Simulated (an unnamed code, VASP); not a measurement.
# Y3GaC: VASP beside the unnamed code

Wanted: the spread between two codes on one cell, functional and k mesh. The cell is taken from a series of runs on this material, whose earlier steps may have relaxed, scaled, displaced or heated it; both programs get it as it stands.

Main program and level: unnamed code; plane waves, with VASP 6.6.1 beside it; PBEsol.

## (1) Starting point

Symmetry: Pm-3m, No. 221, cubic system. The conventional cell has a = 4.854 Å, b = 4.854 Å, c = 4.854 Å, α = 90.00°, β = 90.00°, γ = 90.00°. Nearest to Y lie 2 C at 2.43 Å and 8 Y at 3.43 Å and 4 Ga at 3.43 Å. Ga has 12 Y at 3.43 Å nearest. C has 6 Y at 2.43 Å nearest. Farther neighbours are not listed.

Structure file:

```
Y Ga C
1.0
     4.85386    0.00000    0.00000
     0.00000    4.85386    0.00000
     0.00000    0.00000    4.85386
Y Ga C
3 1 1
Direct
  0.50000 0.00000 0.50000
  0.50000 0.50000 0.00000
  0.00000 0.50000 0.50000
  0.00000 0.00000 0.00000
  0.50000 0.50000 0.50000
```

## (2) VASP: zone-centre phonons, PBEsol

Second derivatives magnify differences that forces hide, and they need a tight electronic threshold.

Lines of VASP's logs that name or quote its potential files are left out.

The input, INCAR:

```
SYSTEM = Y3GaC
PREC = Accurate
ENCUT = 600
EDIFF = 1E-08
NELM = 120
ISMEAR = 1
SIGMA = 0.2
LREAL = .FALSE.
ALGO = Normal
GGA = PS
NBANDS = 31
LASPH = .TRUE.
LORBIT = 11
LWAVE = .FALSE.
LCHARG = .FALSE.
ISIF = 2
IBRION = 8
GGA_COMPAT = .FALSE.
KPAR = 2
```

The input, POSCAR:

```
Y3GaC
1.0
    4.8538586106      0.0000000000      0.0000000000
    0.0000000000      4.8538586106      0.0000000000
    0.0000000000      0.0000000000      4.8538586106
Y Ga C
3 1 1
Direct
    0.5000000000      0.0000000000      0.5000000000
    0.5000000000      0.5000000000      0.0000000000
    0.0000000000      0.5000000000      0.5000000000
    0.0000000000      0.0000000000      0.0000000000
    0.5000000000      0.5000000000      0.5000000000
```

The input, KPOINTS:

```
Automatic mesh
0
Gamma
8 8 8
0 0 0
```

Potentials, in the order of the species: Y_sv, Ga_d and C (PBE family, release 64).

Run with:

```bash
$ mpirun -np 2 vasp_std
```

Numbers of over 12 decimals in the logs are rounded to 6 here.

The log of the run:

```text
[banner, memory and clock lines left out]
running    2 mpi-ranks, on    1 nodes
 distrk:  each k-point on    1 cores,    2 groups
 distr:  one band on    1 cores,    1 groups

 POSCAR found type information on POSCAR Y GaC
 POSCAR found :  3 types and       5 ions
|                                                                             |
|               ----> ADVICE to this user running VASP <----                  |
|                                                                             |
|     You enforced a specific xc type in the INCAR file but a different       |
|     [... a line on the potential file left out ...]
|     I HOPE YOU KNOW WHAT YOU ARE DOING!                                     |
|                                                                             |

 LDA part: xc-table for (Slater+PW92), standard interpolation
 POSCAR, INCAR and KPOINTS ok, starting setup
 FFT: planning ... GRIDC
 FFT: planning ... GRID_SOFT
 FFT: planning ... GRID
 WAVECAR not read
 entering main loop
       N       E                     dE             d eps       ncg     rms          rms(c)
DAV:   1     0.407724967202E+03    0.40772E+03   -0.26264E+04  2365   0.206E+03
DAV:   2     0.130984042382E+02   -0.39463E+03   -0.38013E+03  2254   0.529E+02
DAV:   3    -0.386754117229E+02   -0.51774E+02   -0.50284E+02  3421   0.128E+02
DAV:   4    -0.423538669417E+02   -0.36785E+01   -0.36470E+01  3000   0.299E+01
DAV:   5    -0.425954947484E+02   -0.24163E+00   -0.24150E+00  3430   0.710E+00    0.519E+01
DAV:   6    -0.361234613051E+02    0.64720E+01   -0.36230E+01  2546   0.187E+01    0.444E+01
DAV:   7    -0.360367170866E+02    0.86744E-01   -0.35937E+00  2804   0.694E+00    0.272E+01
DAV:   8    -0.360372536282E+02   -0.53654E-03   -0.66909E-01  2981   0.432E+00    0.495E+00
DAV:   9    -0.360186194232E+02    0.18634E-01   -0.17267E-01  2834   0.176E+00    0.136E+00
DAV:  10    -0.360167205075E+02    0.18989E-02   -0.19844E-02  2802   0.691E-01    0.364E-01
DAV:  11    -0.360167251558E+02   -0.46483E-05   -0.18063E-03  2970   0.235E-01    0.140E-01
DAV:  12    -0.360166295361E+02    0.95620E-04   -0.46078E-04  3117   0.969E-02    0.436E-02
DAV:  13    -0.360166366657E+02   -0.71297E-05   -0.71188E-05  3243   0.352E-02    0.426E-02
DAV:  14    -0.360166339311E+02    0.27346E-05   -0.78624E-06  2836   0.147E-02    0.284E-02
DAV:  15    -0.360166328836E+02    0.10476E-05   -0.25255E-06  3015   0.731E-03    0.266E-03
DAV:  16    -0.360166329905E+02   -0.10692E-06   -0.81784E-08  2627   0.151E-03    0.674E-04
DAV:  17    -0.360166329531E+02    0.37365E-07   -0.78198E-09  1767   0.561E-04    0.836E-05
DAV:  18    -0.360166329448E+02    0.82919E-08   -0.15994E-09  1659   0.289E-04
   1 F= -.36016633E+02 E0= -.36023255E+02  d E =0.198667E-01
 Linear response reoptimize wavefunctions to high precision
DAV:   1    -0.360166329501E+02   -0.53114E-08   -0.85811E-10  1652   0.195E-04
DAV:   2    -0.360166329502E+02   -0.50932E-10   -0.41811E-10  1610   0.141E-04
 Linear response DOF=           4
 Linear response progress:
  Degree of freedom:   1/  4
       N       E                     dE             d eps       ncg     rms          rms(c)
RMM:   1    -0.306946497391E+00   -0.30695E+00    0.42068E+00  9978   0.802E+00
RMM:   2    -0.296132772044E+00    0.10814E-01   -0.15417E-01 15211   0.145E+00    0.172E-01
RMM:   3    -0.299005607653E+00   -0.28728E-02   -0.24899E-02 16994   0.497E-01    0.811E-02
RMM:   4    -0.300288178139E+00   -0.12826E-02   -0.57251E-03 18330   0.208E-01    0.336E-02
RMM:   5    -0.300512642207E+00   -0.22446E-03   -0.12236E-03 19278   0.892E-02    0.246E-02
RMM:   6    -0.300379249544E+00    0.13339E-03   -0.33072E-04 18761   0.486E-02    0.543E-03
RMM:   7    -0.300355446155E+00    0.23803E-04   -0.14556E-04 19851   0.276E-02    0.283E-03
RMM:   8    -0.300336740504E+00    0.18706E-04   -0.78602E-05 20246   0.170E-02    0.248E-03
RMM:   9    -0.300331674828E+00    0.50657E-05   -0.47281E-05 20398   0.112E-02    0.247E-03
RMM:  10    -0.300327151612E+00    0.45232E-05   -0.31949E-05 18970   0.815E-03    0.103E-03
RMM:  11    -0.300336507761E+00   -0.93561E-05   -0.24246E-05 19592   0.608E-03    0.833E-04
RMM:  12    -0.300337481566E+00   -0.97381E-06   -0.20057E-05 19312   0.468E-03    0.113E-03
RMM:  13    -0.300338319104E+00   -0.83754E-06   -0.15944E-05 20619   0.364E-03    0.145E-03
RMM:  14    -0.300338111774E+00    0.20733E-06   -0.13272E-05 19679   0.296E-03    0.212E-03
RMM:  15    -0.300338873538E+00   -0.76176E-06   -0.10822E-05 19675   0.245E-03    0.224E-03
RMM:  16    -0.300338944218E+00   -0.70680E-07   -0.11214E-05 20557   0.207E-03    0.252E-03
RMM:  17    -0.300339110072E+00   -0.16585E-06   -0.11512E-05 20908   0.176E-03    0.270E-03
RMM:  18    -0.300339273572E+00   -0.16350E-06   -0.11552E-05 20772   0.152E-03    0.287E-03
RMM:  19    -0.300339094502E+00    0.17907E-06   -0.10449E-05 19844   0.134E-03    0.306E-03
RMM:  20    -0.300339749307E+00   -0.65481E-06   -0.91041E-06 18396   0.120E-03    0.297E-03
 first order change of Fermi-energy  -0.17764E-04
 force on displaced ion       1 direction 1 :  -3.564   0.000   0.000
 Linear response progress:
  Degree of freedom:   2/  4
       N       E                     dE             d eps       ncg     rms          rms(c)
RMM:   1    -0.292692130036E+00   -0.29269E+00    0.50714E+00  6406   0.809E+00
RMM:   2    -0.273217912660E+00    0.19474E-01   -0.16432E-01  9094   0.138E+00    0.529E-01
RMM:   3    -0.274653861069E+00   -0.14359E-02   -0.20722E-02 10009   0.454E-01    0.401E-01
RMM:   4    -0.275895809365E+00   -0.12419E-02   -0.54144E-03 10491   0.219E-01    0.500E-02
RMM:   5    -0.275970757077E+00   -0.74948E-04   -0.12282E-03 10703   0.892E-02    0.469E-02
RMM:   6    -0.275814829595E+00    0.15593E-03   -0.30407E-04 11360   0.461E-02    0.214E-02
RMM:   7    -0.275716901055E+00    0.97929E-04   -0.10018E-04 11720   0.241E-02    0.436E-03
RMM:   8    -0.275693912457E+00    0.22989E-04   -0.38096E-05 11704   0.137E-02    0.208E-03
RMM:   9    -0.275657344901E+00    0.36568E-04   -0.21736E-05 11880   0.860E-03    0.117E-03
RMM:  10    -0.275664091535E+00   -0.67466E-05   -0.10635E-05 12038   0.541E-03    0.329E-04
RMM:  11    -0.275664617930E+00   -0.52639E-06   -0.76096E-06 12477   0.362E-03    0.457E-04
RMM:  12    -0.275671485714E+00   -0.68678E-05   -0.52189E-06 11468   0.267E-03    0.107E-03
RMM:  13    -0.275672245650E+00   -0.75994E-06   -0.61586E-06 12002   0.195E-03    0.128E-03
RMM:  14    -0.275673442226E+00   -0.11966E-05   -0.50999E-06 11883   0.151E-03    0.154E-03
[...]
RMM:  23    -0.275667396689E+00   -0.10633E-05   -0.12494E-07 11486   0.369E-04    0.271E-04
RMM:  24    -0.275667301135E+00    0.95554E-07   -0.26242E-07 10927   0.324E-04    0.134E-04
RMM:  25    -0.275667652305E+00   -0.35117E-06   -0.47566E-07 11123   0.294E-04    0.156E-05
RMM:  26    -0.275667740218E+00   -0.87913E-07   -0.41326E-07 11807   0.236E-04    0.199E-05
RMM:  27    -0.275667668272E+00    0.71947E-07   -0.42387E-07 11692   0.210E-04    0.246E-05
RMM:  28    -0.275667799388E+00   -0.13112E-06   -0.34016E-07 11902   0.190E-04    0.267E-05
RMM:  29    -0.275667764223E+00    0.35165E-07   -0.29124E-07 11468   0.174E-04    0.207E-05
RMM:  30    -0.275667770772E+00   -0.65487E-08   -0.21605E-07 11441   0.159E-04    0.238E-05
 first order change of Fermi-energy  -0.81549E-04
 force on displaced ion       1 direction 2 :   0.000  -9.612  -0.000
 Linear response progress:
  Degree of freedom:   3/  4
       N       E                     dE             d eps       ncg     rms          rms(c)
RMM:   1    -0.169508340567E+00   -0.16951E+00    0.56262E-02  5921   0.539E+00
RMM:   2    -0.167802600290E+00    0.17057E-02   -0.32558E-02  8405   0.682E-01    0.896E-02
RMM:   3    -0.167416887911E+00    0.38571E-03   -0.63574E-03  9329   0.236E-01    0.676E-02
RMM:   4    -0.167489256642E+00   -0.72369E-04   -0.11018E-03 10091   0.793E-02    0.416E-02
RMM:   5    -0.167562075855E+00   -0.72819E-04   -0.25242E-04 10023   0.482E-02    0.673E-03
RMM:   6    -0.167535357446E+00    0.26718E-04   -0.69783E-05 10801   0.218E-02    0.410E-03
RMM:   7    -0.167536634514E+00   -0.12771E-05   -0.25252E-05 11189   0.130E-02    0.274E-03
RMM:   8    -0.167522944082E+00    0.13690E-04   -0.82092E-06 10734   0.721E-03    0.733E-04
RMM:   9    -0.167525774630E+00   -0.28305E-05   -0.34072E-06 11666   0.432E-03    0.588E-04
RMM:  10    -0.167524727136E+00    0.10475E-05   -0.13482E-06 11704   0.256E-03    0.227E-04
RMM:  11    -0.167524672513E+00    0.54623E-07   -0.61684E-07 11997   0.158E-03    0.386E-04
RMM:  12    -0.167523043838E+00    0.16287E-05   -0.25617E-07 11034   0.109E-03    0.488E-05
RMM:  13    -0.167523269903E+00   -0.22606E-06   -0.10699E-07 11897   0.674E-04    0.700E-05
RMM:  14    -0.167523156799E+00    0.11310E-06   -0.36487E-08 12054   0.444E-04    0.467E-05
RMM:  15    -0.167523127101E+00    0.29697E-07   -0.45577E-08 12173   0.306E-04    0.215E-05
RMM:  16    -0.167523233264E+00   -0.10616E-06   -0.48660E-08 11941   0.222E-04    0.370E-05
RMM:  17    -0.167523154759E+00    0.78505E-07   -0.32886E-08 11698   0.167E-04    0.214E-05
RMM:  18    -0.167523126677E+00    0.28081E-07   -0.25463E-08 12051   0.129E-04    0.158E-05
RMM:  19    -0.167523117962E+00    0.87156E-08   -0.13518E-08 11868   0.104E-04    0.177E-05
 first order change of Fermi-energy   0.10734E-03
 force on displaced ion       4 direction 1 :  -1.528   0.000   0.000
 Linear response progress:
  Degree of freedom:   4/  4
       N       E                     dE             d eps       ncg     rms          rms(c)
RMM:   1    -0.129984359805E+00   -0.12998E+00   -0.28909E-02  9505   0.108E+00
RMM:   2    -0.123308595177E+00    0.66758E-02   -0.13416E-02 10109   0.279E-01    0.730E-01
RMM:   3    -0.123314416053E+00   -0.58209E-05   -0.38147E-03  9015   0.184E-01    0.313E-01
RMM:   4    -0.124086967791E+00   -0.77255E-03   -0.14313E-03  9598   0.103E-01    0.471E-02
RMM:   5    -0.124158619489E+00   -0.71652E-04   -0.27680E-04  9417   0.496E-02    0.206E-02
RMM:   6    -0.124219334461E+00   -0.60715E-04   -0.88216E-05  9955   0.234E-02    0.143E-02
RMM:   7    -0.124162986246E+00    0.56348E-04   -0.31180E-05 10036   0.128E-02    0.491E-03
RMM:   8    -0.124189710995E+00   -0.26725E-04   -0.12785E-05 10841   0.686E-03    0.206E-03
RMM:   9    -0.124191421115E+00   -0.17101E-05   -0.39098E-06 11342   0.356E-03    0.923E-04
RMM:  10    -0.124194466679E+00   -0.30456E-05   -0.32985E-06 11416   0.204E-03    0.305E-04
RMM:  11    -0.124193752162E+00    0.71452E-06   -0.33248E-06 11341   0.119E-03    0.332E-04
RMM:  12    -0.124195073613E+00   -0.13215E-05   -0.23358E-06 10780   0.933E-04    0.777E-04
RMM:  13    -0.124193650887E+00    0.14227E-05   -0.11913E-06 10756   0.666E-04    0.323E-04
RMM:  14    -0.124193811404E+00   -0.16052E-06   -0.79658E-07 11720   0.394E-04    0.241E-04
[...]
RMM:  25    -0.124194212719E+00   -0.16545E-07   -0.19319E-07  9880   0.469E-05    0.200E-05
RMM:  26    -0.124194213904E+00   -0.11845E-08   -0.18781E-07  9365   0.423E-05    0.197E-05
RMM:  27    -0.124194221813E+00   -0.79088E-08   -0.17284E-07  9832   0.416E-05    0.138E-05
RMM:  28    -0.124194227214E+00   -0.54009E-08   -0.16335E-07  9665   0.395E-05    0.103E-05
RMM:  29    -0.124194237350E+00   -0.10137E-07   -0.17766E-07  9953   0.391E-05    0.760E-06
RMM:  30    -0.124194239156E+00   -0.18058E-08   -0.15605E-07  8568   0.372E-05    0.759E-06
RMM:  31    -0.124194239380E+00   -0.22405E-09   -0.15472E-07  7640   0.365E-05    0.748E-06
RMM:  32    -0.124194235770E+00    0.36099E-08   -0.15131E-07  7820   0.359E-05    0.783E-06
 first order change of Fermi-energy   0.40688E-03
 force on displaced ion       5 direction 1 :  -3.557  -0.000   0.000
 Linear response finished
```

(Part 1 of 3 ends here.)

[Lines on the potential files, build, host, timing and source positions are cut from VASP's logs without a mark.]

[Logs are printed without paths, hosts, clocks, repeated set-up lines and the standing remarks that a program may print on its own settings, such as how far it seeks lower states.]

[Hosts, paths, dates, database ids (printed as entryN), source tags and the programs' standing remarks are cut or masked in the printed files.]

[VASP runs that did not converge can be left out without a line of their own.]
